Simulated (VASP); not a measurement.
# Lu2Pd2Pb (P4/mbm) in VASP: further runs, part 2 of 2

VASP 6.6.1. Earlier steps stand in the parts before.

**3. Single point, r2SCAN**

This run uses another cell than the first one, of 20.47 Å³/atom.

POSCAR

```
Lu2Pd2Pb
1.0
    7.6068710500      0.0000000000      0.0000000000
    0.0000000000      7.6068710500      0.0000000000
    0.0000000000      0.0000000000      3.5377457700
Lu Pd Pb
4 4 2
Direct
    0.1703901058      0.6703901058      0.5000000000
    0.3296098942      0.1703901058      0.5000000000
    0.8296098942      0.3296098942      0.5000000000
    0.6703901058      0.8296098942      0.5000000000
    0.3729133291      0.8729133291      0.0000000000
    0.1270866709      0.3729133291      0.0000000000
    0.6270866709      0.1270866709      0.0000000000
    0.8729133291      0.6270866709      0.0000000000
    0.0000000000      0.0000000000      0.0000000000
    0.5000000000      0.5000000000      0.0000000000
```

INCAR.step1

```
PREC     = Accurate       # precision mode
ENCUT    = 520            # plane-wave cutoff, eV
ISMEAR   = -1             # smearing method
SIGMA    = 0.1            # smearing width, eV
LREAL    = F              # projectors in reciprocal space
LASPH    = T              # aspherical terms in the spheres
NELM     = 100            # most SCF steps
NBANDS   = 95             # bands
GGA      = PE             # functional
ALGO     = Normal         # electronic algorithm
EDIFF    = 1E-4           # SCF threshold, eV
LWAVE    = T              # write WAVECAR
LCHARG   = F              # write CHGCAR
KPAR     = 4
```

INCAR.step2

```
PREC     = Accurate       # precision mode
ENCUT    = 520            # plane-wave cutoff, eV
EDIFF    = 1E-7           # SCF threshold, eV
ISMEAR   = -1             # smearing method
SIGMA    = 0.1            # smearing width, eV
LREAL    = F              # projectors in reciprocal space
LASPH    = T              # aspherical terms in the spheres
NELM     = 100            # most SCF steps
ALGO     = Normal         # electronic algorithm
ISIF     = 2              # what is computed and relaxed
LWAVE    = F              # write WAVECAR
LCHARG   = T              # write CHGCAR
METAGGA  = R2SCAN         # meta-GGA
LMIXTAU  = T            
LVHAR    = T            
NBANDS   = 95             # bands
ISTART   = 1            
KPAR     = 4
```

KPOINTS

```
Automatic mesh
0
Gamma
  5 5 9
```

Potentials or basis: VASP PAW PBE potentials, release 64 (Lu, Pd, Pb_d).

Run with:

```console
$ cat potpaw_PBE.64/Lu/POTCAR potpaw_PBE.64/Pd/POTCAR potpaw_PBE.64/Pb_d/POTCAR > POTCAR
$ cp INCAR.step1 INCAR
$ mpirun -np 4 vasp_std > vasp.out
$ cp INCAR.step2 INCAR
$ mpirun -np 4 vasp_std > vasp.out
```

OUTCAR:

```text
PREC = Accurate
   ENCUT = 520
   EDIFF = 1E-7
   ISMEAR = -1
   LREAL = F
   LASPH = T
   NELM = 100
   ISIF = 2
   METAGGA = R2SCAN
   ISTART = 1

 ion  position               nearest neighbor table
   1  0.170  0.670  0.500-   5 2.81   5 2.81   8 2.89   6 2.89   6 2.89   8 2.89  10 3.33   9 3.33
                             9 3.33  10 3.33   3 3.67
   2  0.330  0.170  0.500-   6 2.81   6 2.81   7 2.89   5 2.89   5 2.89   7 2.89  10 3.33   9 3.33
                             9 3.33  10 3.33   4 3.67
   3  0.830  0.330  0.500-   7 2.81   7 2.81   8 2.89   6 2.89   6 2.89   8 2.89  10 3.33   9 3.33
                             9 3.33  10 3.33   1 3.67
[... 2586 lines left out ...]
  external PRESSURE =      48.1498128 kB  Pullay stress =       0.0000000 kB

 VOLUME and BASIS-vectors are now :
 -----------------------------------------------------------------------------
  energy-cutoff  :      520.00
  volume of cell :      204.71
      direct lattice vectors                 reciprocal lattice vectors
     7.606871050  0.000000000  0.000000000     0.131460096  0.000000000  0.000000000
     0.000000000  7.606871050  0.000000000     0.000000000  0.131460096  0.000000000
     0.000000000  0.000000000  3.537745770     0.000000000  0.000000000  0.282665874

 POSITION                                       TOTAL-FORCE (eV/Angst)
 -----------------------------------------------------------------------------------
      1.29614      5.09957      1.76887        -0.008982     -0.008982     -0.000000
      2.50730      1.29614      1.76887         0.008982     -0.008982     -0.000000
      6.31074      2.50730      1.76887         0.008982      0.008982     -0.000000
      5.09957      6.31074      1.76887        -0.008982      0.008982      0.000000
      2.83670      6.64014      0.00000         0.005953      0.005953     -0.000000
      0.96673      2.83670      0.00000        -0.005953      0.005953     -0.000000
      4.77017      0.96673      0.00000        -0.005953     -0.005953     -0.000000
      6.64014      4.77017      0.00000         0.005953     -0.005953      0.000000
      0.00000      0.00000      0.00000        -0.000000     -0.000000     -0.000000
      3.80344      3.80344      0.00000        -0.000000     -0.000000     -0.000000
 -----------------------------------------------------------------------------------
    total drift:                                0.000000      0.000000      0.000000

  FREE ENERGIE OF THE ION-ELECTRON SYSTEM (eV)
  ---------------------------------------------------
  free  energy   TOTEN  =      -365.1899714963 eV

  energy  without entropy=     -365.0288922209  energy(sigma->0) =     -365.10943186
```

OUTCAR.step1:

```text
PREC = Accurate
   ENCUT = 520
   ISMEAR = -1
   LREAL = F
   LASPH = T
[... 2616 lines left out ...]
      4.77017      0.96673      0.00000         0.006646      0.006646     -0.000000
      6.64014      4.77017      0.00000        -0.006646      0.006646     -0.000000
      0.00000      0.00000      0.00000         0.000000      0.000000     -0.000000
      3.80344      3.80344      0.00000         0.000000      0.000000     -0.000000
 -----------------------------------------------------------------------------------
    total drift:                                0.000000      0.000000      0.000000

  FREE ENERGIE OF THE ION-ELECTRON SYSTEM (eV)
  ---------------------------------------------------
  free  energy   TOTEN  =       -53.7070747089 eV

  energy  without entropy=      -53.5319130587  energy(sigma->0) =      -53.61949388
```

Run time: 13 min. Hardware: 4 MPI ranks of Intel Xeon Platinum 8259CL at 2.50GHz (Skylake/Cascade Lake), shared host; peak memory 0.67 GiB.

What came out:

* Free energy: -365.1900 eV
* Pressure: 4.8 GPa
* Largest force: 0.013 eV/Å
* Band gap on the k mesh: zero (bands 84 and 85 overlap by 1.74 eV)

Forces on the atoms (eV/Å):
```
Lu  -0.009 -0.009  0.000
Lu   0.009 -0.009  0.000
Lu   0.009  0.009  0.000
Lu  -0.009  0.009  0.000
Pd   0.006  0.006  0.000
Pd  -0.006  0.006  0.000
Pd  -0.006 -0.006  0.000
Pd   0.006 -0.006  0.000
Pb   0.000  0.000  0.000
Pb   0.000  0.000  0.000
```

Caveat: the cell stands under pressure; the PAW data sets were made with another functional, which shifts forces and pressure a little; spin-orbit coupling is left out, which moves the levels of the heavy elements.
